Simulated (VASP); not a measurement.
# ScGa2 (Imma) in VASP: single point with r2SCAN

Aim: the single point of ScGa2 with r2SCAN.

All numbers are computed with VASP 6.6.1; they aren't measurements. Logs are shortened: lines on timing, memory, paths and dates and some standing lists are left out, and cuts for length are marked.

## Step 1: The cell of the first run

It takes space group Imma (No. 74, orthorhombic). The conventional cell has a = 4.096 Å, b = 6.598 Å, c = 7.867 Å, α = 90.00°, β = 90.00°, γ = 90.00°. Within 3.9 Å of Sc (site symmetry mm2) lie 12 Ga at 2.94 to 3.43 Å and 4 Sc at 3.43 to 3.63 Å. Ga (site symmetry m) has 4 Ga at 2.50 to 2.69 Å and 6 Sc at 2.94 to 3.43 Å within 3.5 Å.

## Step 2: Single point, r2SCAN

File POSCAR:

```
ScGa2
1.0
   -2.0479222127      3.2992397537      3.9332823120
    2.0479222127     -3.2992397537      3.9332823120
    2.0479222127      3.2992397537     -3.9332823120
Sc Ga
2 4
Direct
    0.8094481980      0.5594481980      0.2500000000
    0.1905518020      0.4405518020      0.7500000000
    0.2049849288      0.1588559986      0.0461289301
    0.6127270685      0.1588559986      0.4538710699
    0.7950150712      0.8411440014      0.9538710699
    0.3872729315      0.8411440014      0.5461289301
```

File INCAR.step1:

```
SYSTEM = ScGa2
ALGO     = Normal         ! electronic algorithm
EDIFF    = 1E-4           ! SCF threshold, eV
ENCUT    = 520            ! plane-wave cutoff, eV
GGA      = PE             ! functional
ISMEAR   = -1             ! smearing method
LASPH    = .True.         ! aspherical terms in the spheres
LCHARG   = .False.        ! write CHGCAR
LREAL    = .False.        ! projectors in reciprocal space
LWAVE    = .True.         ! write WAVECAR
NBANDS   = 46             ! bands
NELM     = 80             ! most SCF steps
PREC     = Accurate       ! precision mode
SIGMA    = 0.1            ! smearing width, eV
```

File INCAR.step2:

```
SYSTEM = ScGa2
ALGO     = Normal         ! electronic algorithm
EDIFF    = 1E-7           ! SCF threshold, eV
ENCUT    = 520            ! plane-wave cutoff, eV
ISIF     = 2              ! what is computed and relaxed
ISMEAR   = -1             ! smearing method
ISTART   = 1            
LASPH    = .True.         ! aspherical terms in the spheres
LCHARG   = .False.        ! write CHGCAR
LMIXTAU  = .True.       
LREAL    = .False.        ! projectors in reciprocal space
LWAVE    = .False.        ! write WAVECAR
METAGGA  = R2SCAN         ! meta-GGA
NBANDS   = 46             ! bands
NELM     = 80             ! most SCF steps
PREC     = Accurate       ! precision mode
SIGMA    = 0.1            ! smearing width, eV
```

File KPOINTS:

```
k-points
0
Gamma
  6 6 6
  0 0 0
```

Potentials or basis: VASP PAW PBE potentials, release 64 (Sc_sv, Ga_d).

Run with:

```bash
$ cat potpaw_PBE.64/Sc_sv/POTCAR potpaw_PBE.64/Ga_d/POTCAR > POTCAR
$ cp INCAR.step1 INCAR
$ mpirun -np 1 vasp_std > vasp.out
$ cp INCAR.step2 INCAR
$ mpirun -np 1 vasp_std > vasp.out
```

OUTCAR:

```text
SYSTEM = ScGa2
   EDIFF = 1E-7
   ENCUT = 520
   ISIF = 2
   ISMEAR = -1
   ISTART = 1
   LASPH = .True.
   LREAL = .False.
   METAGGA = R2SCAN
   NELM = 80
   PREC = Accurate

 ion  position               nearest neighbor table
   1  0.809  0.559  0.250-   4 2.94   4 2.94   3 2.94   3 2.94   5 2.95   6 2.95   5 2.99   6 2.99
                             6 2.99   5 2.99   2 3.43   2 3.43
   2  0.191  0.441  0.750-   6 2.94   6 2.94   5 2.94   5 2.94   3 2.95   4 2.95   3 2.99   4 2.99
                             4 2.99   3 2.99   1 3.43   1 3.43
   3  0.205  0.159  0.046-   6 2.50   6 2.50   5 2.57   4 2.69   1 2.94   1 2.94   2 2.95   2 2.99
                             2 2.99
   4  0.613  0.159  0.454-   5 2.50   5 2.50   6 2.57   3 2.69   1 2.94   1 2.94   2 2.95   2 2.99
                             2 2.99
   5  0.795  0.841  0.954-   4 2.50   4 2.50   3 2.57   6 2.69   2 2.94   2 2.94   1 2.95   1 2.99
                             1 2.99
   6  0.387  0.841  0.546-   3 2.50   3 2.50   4 2.57   5 2.69   2 2.94   2 2.94   1 2.95   1 2.99
                             1 2.99

  LATTYP: Found a body centered orthorhombic cell.
 ALAT       =     4.0958444254
 B/A-ratio  =     1.6110181008
 C/A-ratio  =     1.9206209531

  Lattice vectors:

 A1 = (  -2.0479222127,   3.2992397537,   3.9332823120)
 A2 = (   2.0479222127,  -3.2992397537,   3.9332823120)
 A3 = (   2.0479222127,   3.2992397537,  -3.9332823120)

Analysis of symmetry for initial positions (statically):
=====================================================================
 Subroutine PRICEL returns:
 Original cell was already a primitive cell.

 Routine SETGRP: Setting up the symmetry group for a
 body centered orthorhombic supercell.

 Subroutine GETGRP returns: Found  8 space group operations
 (whereof  4 operations were pure point group operations)
 out of a pool of  8 trial point group operations.

The static configuration has the point symmetry C_2h.
 The point group associated with its full space group is D_2h.

Analysis of symmetry for dynamics (positions and initial velocities):
=====================================================================
 Subroutine PRICEL returns:
 Original cell was already a primitive cell.

 Routine SETGRP: Setting up the symmetry group for a
 body centered orthorhombic supercell.

 Subroutine GETGRP returns: Found  8 space group operations
 (whereof  4 operations were pure point group operations)
 out of a pool of  8 trial point group operations.

The dynamic configuration has the point symmetry C_2h.
 The point group associated with its full space group is D_2h.

 Subroutine INISYM returns: Found  8 space group operations
 (whereof  4 operations are pure point group operations),
 and found     1 'primitive' translations

----------------------------------------------------------------------------------------

                                     Primitive cell

  volume of cell :     106.3022

  direct lattice vectors                    reciprocal lattice vectors
    -2.047922213  3.299239754  3.933282312     0.000000000  0.151550065  0.127120293
     2.047922213 -3.299239754  3.933282312     0.244149898  0.000000000  0.127120293
     2.047922213  3.299239754 -3.933282312     0.244149898  0.151550065  0.000000000

  length of vectors
     5.527176321  5.527176321  5.527176321     0.197805438  0.275261225  0.287361436

  position of ions in fractional coordinates (direct lattice)
     0.809448198  0.559448198  0.250000000
     0.190551802  0.440551802  0.750000000
     0.204984929  0.158855999  0.046128930
     0.612727068  0.158855999  0.453871070
     0.795015071  0.841144001  0.953871070
     0.387272932  0.841144001  0.546128930

  ion indices of the primitive-cell ions
   primitive index   ion index
                 1           1
                 2           2
                 3           3
                 4           4
                 5           5
                 6           6

----------------------------------------------------------------------------------------

 KPOINTS: k-points

Automatic generation of k-mesh.
 Grid dimensions read from file:
 generate k-points for:    6    6    6

 Generating k-lattice:

  Cartesian coordinates                     Fractional coordinates (reciprocal lattice)
     0.000000000  0.025258344  0.021186716     0.166666667  0.000000000 -0.000000000
     0.040691650  0.000000000  0.021186716     0.000000000  0.166666667 -0.000000000
     0.040691650  0.025258344  0.000000000     0.000000000  0.000000000  0.166666667

  Length of vectors
     0.032967573  0.045876871  0.047893573

  Shift w.r.t. Gamma in fractional coordinates (k-lattice)
     0.000000000  0.000000000  0.000000000

 Subroutine IBZKPT returns following result:
 ===========================================

 Found     46 irreducible k-points:

 Following reciprocal coordinates:
            Coordinates               Weight
  0.000000  0.000000  0.000000      1.000000
  0.166667  0.000000 -0.000000      4.000000
  0.333333  0.000000 -0.000000      4.000000
  0.500000  0.000000 -0.000000      2.000000
  0.000000  0.166667 -0.000000      4.000000
  0.166667  0.166667 -0.000000      8.000000
[... 16 lines left out ...]
 -0.166667  0.166667  0.166667      2.000000
  0.166667  0.333333  0.166667      4.000000
 [... further k-points ...]
   k-points           NKPTS =     46   k-points in BZ     NKDIM =     46   number of bands    NBANDS=     46
   number of dos      NEDOS =    301   number of ions     NIONS =      6
   total plane-waves  NPLWV =  74088
   dimension x,y,z NGX =    42 NGY =   42 NGZ =   42
   dimension x,y,z NGXF=    84 NGYF=   84 NGZF=   84
   ions per type =               2   4
   NGX,Y,Z   is equivalent  to a cutoff of  12.63, 12.63, 12.63 a.u.
   NGXF,Y,Z  is equivalent  to a cutoff of  25.27, 25.27, 25.27 a.u.
 SYSTEM =  ScGa2
   PREC   = accura    normal or accurate (medium, high low for compatibility)
   ISTART =      1    job   : 0-new  1-cont  2-samecut
   ICHARG =      0    charge: 1-file 2-atom 10-const
   ISPIN  =      1    spin polarized calculation?
   LNONCOLLINEAR =      F non collinear calculations
   LSORBIT =      F    spin-orbit coupling
   LASPH  =      T    aspherical Exc in radial PAW
   ENCUT  =  520.0 eV  38.22 Ry    6.18 a.u.  10.28 10.28 10.28*2*pi/ulx,y,z
   NELM   =     80;   NELMIN=  2; NELMDL=  0     # of ELM steps
   EDIFF  = 0.1E-06   stopping-criterion for ELM
   LREAL  =      F    real-space projection
   EDIFFG = 0.1E-05   stopping-criterion for IOM
   NSW    =      0    number of steps for IOM
   IBRION =     -1    ionic relax: 0-MD 1-quasi-New 2-CG
   NFREE  =      0    steps in history (QN), initial steepest desc. (CG)
   ISIF   =      2    stress and relaxation
   ISYM   =      2    0-nonsym 1-usesym 2-fastsym
   POTIM  = 0.5000    time-step for ionic-motion
   TEBEG  =    0.0;   TEEND  =   0.0 temperature during run
   PSTRESS=    0.0 pullay stress
   NELECT =      74.0000    total number of electrons
   NUPDOWN=      -1.0000    fix difference up-down
   EMIN   =  10.00;   EMAX   =-10.00  energy-range for DOS
   EFERMI =   0.00;   METHOD = LEGACY
   ISMEAR =    -1;   SIGMA  =   0.10  broadening in eV -4-tet -1-fermi 0-gaus
   EFERMI_NEDOS =   21; number of points for ismear=-14 and -15
   IALGO  =     38    algorithm
   IMIX   =      4    mixing-type and parameters
     AMIX     =   0.40;   BMIX     =  1.00
     AMIX_MAG =   1.60;   BMIX_MAG =  1.00
  volume/ion in A,a.u.               =      17.72       119.56
  Fermi-wavevector in a.u.,A,eV,Ry     =   1.450901  2.741806 28.641830  2.105115
  Thomas-Fermi vector in A             =   2.568460
   LORBIT       =      0    0 simple, 1 ext, 2 COOP (PROOUT), +10 PAW based schemes
   METAGGA = R2SCAN    functional components
   LHFCALC =     F    Hartree Fock is set to
   AEXX    =    0.0000 exact exchange contribution
   IVDW    =     0    specifies the selected vdW correction
   LEPSILON=     F    determine dielectric tensor
   LRPA    =     F    only Hartree local field effects (RPA)
 non-spin polarized calculation
  energy-cutoff  :      520.00
  volume of cell :      106.30
 maximum number of plane-waves:      2881
 NGX is ok and might be reduce to    42
   NGX = 21   NGY = 21   NGZ = 21

 number of electron      73.9999995 magnetization

 Free energy of the ion-electron system (eV)
  ---------------------------------------------------
  ext. energy  EPLUGINS =         0.00000000
  ---------------------------------------------------
  free energy    TOTEN  =       -72.33830740 eV

  energy without entropy =      -72.23915068  energy(sigma->0) =      -72.28872904

 E-fermi :   6.0178     XC(G=0): -12.3428

 val. band max:        6.0163056424   @ k =   0.3333   0.3333  -0.0000
 cond. band min:       6.0255119568   @ k =   0.3333   0.1667  -0.0000
 fundamental gap:      0.0092063144
 Fermi energy:         6.0178334170

 k-point     1 :       0.0000    0.0000    0.0000
  band No.  band energies     occupation
      1     -45.6559      2.00000
      2     -45.6385      2.00000
      3     -23.3796      2.00000
      4     -23.3632      2.00000
      5     -23.3350      2.00000
      6     -23.3310      2.00000
[... 38 lines left out ...]
     45       9.8225      0.00000
     46       9.8364      0.00000

 k-point     2 :       0.1667    0.0000   -0.0000
  band No.  band energies     occupation
      1     -45.6549      2.00000
      2     -45.6395      2.00000
      3     -23.3740      2.00000
      4     -23.3644      2.00000
      5     -23.3384      2.00000
      6     -23.3276      2.00000
[... 38 lines left out ...]
     45       9.7696      0.00000
     46       9.8130      0.00000

 k-point     3 :       0.3333    0.0000   -0.0000
  band No.  band energies     occupation
      1     -45.6521      2.00000
      2     -45.6422      2.00000
      3     -23.3716      2.00000
      4     -23.3541      2.00000
      5     -23.3418      2.00000
      6     -23.3241      2.00000
[... 38 lines left out ...]
     45       9.4085      0.00000
     46       9.4920      0.00000

 k-point     4 :       0.5000    0.0000   -0.0000
  band No.  band energies     occupation
      1     -45.6499      2.00000
      2     -45.6444      2.00000
      3     -23.3731      2.00000
      4     -23.3431      2.00000
      5     -23.3418      2.00000
      6     -23.3228      2.00000
[... 920 lines left out ...]
     45       9.6158      0.00000
     46       9.7843      0.00000

 k-point    23 :      -0.1667    0.1667    0.1667
  band No.  band energies     occupation
      1     -45.6536      2.00000
      2     -45.6391      2.00000
      3     -23.3793      2.00000
      4     -23.3717      2.00000
      5     -23.3581      2.00000
      6     -23.3341      2.00000
[... 38 lines left out ...]
     45       9.5332      0.00000
     46       9.7041      0.00000

 k-point    24 :       0.1667    0.3333    0.1667
  band No.  band energies     occupation
      1     -45.6490      2.00000
      2     -45.6431      2.00000
      3     -23.3803      2.00000
      4     -23.3695      2.00000
      5     -23.3533      2.00000
      6     -23.3262      2.00000
[... 38 lines left out ...]
     45       9.1919      0.00000
     46       9.5745      0.00000

 [... further k-points ...]

------------------------ aborting loop because EDIFF is reached ----------------------------------------

  FORCE on cell =-STRESS in cart. coord.  units (eV):
  Direction    XX          YY          ZZ          XY          YZ          ZX
  --------------------------------------------------------------------------------------
  -------------------------------------------------------------------------------------
  Total        0.1060704      0.0534199      0.0873657      0.0000000      0.0000000      0.0000000
  in kB        1.5986826      0.8051391      1.3167668      0.0000000      0.0000000      0.0000000
  external PRESSURE =       1.2401962 kB  Pullay stress =       0.0000000 kB

 VOLUME and BASIS-vectors are now :
 -----------------------------------------------------------------------------
  energy-cutoff  :      520.00
  volume of cell :      106.30
      direct lattice vectors                 reciprocal lattice vectors
    -2.047922213  3.299239754  3.933282312     0.000000000  0.151550065  0.127120293
     2.047922213 -3.299239754  3.933282312     0.244149898  0.000000000  0.127120293
     2.047922213  3.299239754 -3.933282312     0.244149898  0.151550065  0.000000000

 POSITION                                       TOTAL-FORCE (eV/Angst)
 -----------------------------------------------------------------------------------
     -0.00000      1.64962      4.40094        -0.000000      0.000000     -0.000978
      2.04792      1.64962     -0.46765         0.000000      0.000000      0.000978
     -0.00000      0.30438      1.24965        -0.000000      0.004790     -0.003086
      0.00000      2.99486      1.24965         0.000000     -0.004790     -0.003086
      2.04792      2.99486      2.68363        -0.000000     -0.004790      0.003086
      2.04792      0.30438      2.68363         0.000000      0.004790      0.003086
 -----------------------------------------------------------------------------------
    total drift:                                0.000000      0.000000      0.000000

  FREE ENERGIE OF THE ION-ELECTRON SYSTEM (eV)
  ---------------------------------------------------
  free  energy   TOTEN  =       -72.3383073973 eV

  energy  without entropy=      -72.2391506808  energy(sigma->0) =      -72.28872904
```

It took 18 min on 1 thread of Intel Xeon Platinum 8375C at 2.90GHz (Ice Lake), shared host; peak memory 0.39 GiB.

What came out:

- Free energy: -72.3383 eV
- Pressure: 0.1 GPa
- Largest force: 0.006 eV/Å
- Band gap on the k mesh: zero (bands 37 and 38 overlap by 1.11 eV)

Forces in eV/Å, atoms in the order of the input:
```
Sc   0.000  0.000 -0.001
Sc   0.000  0.000  0.001
Ga   0.000  0.005 -0.003
Ga   0.000 -0.005 -0.003
Ga   0.000 -0.005  0.003
Ga   0.000  0.005  0.003
```

Caveat: the PAW data sets were made with another functional, which shifts forces and pressure a little.
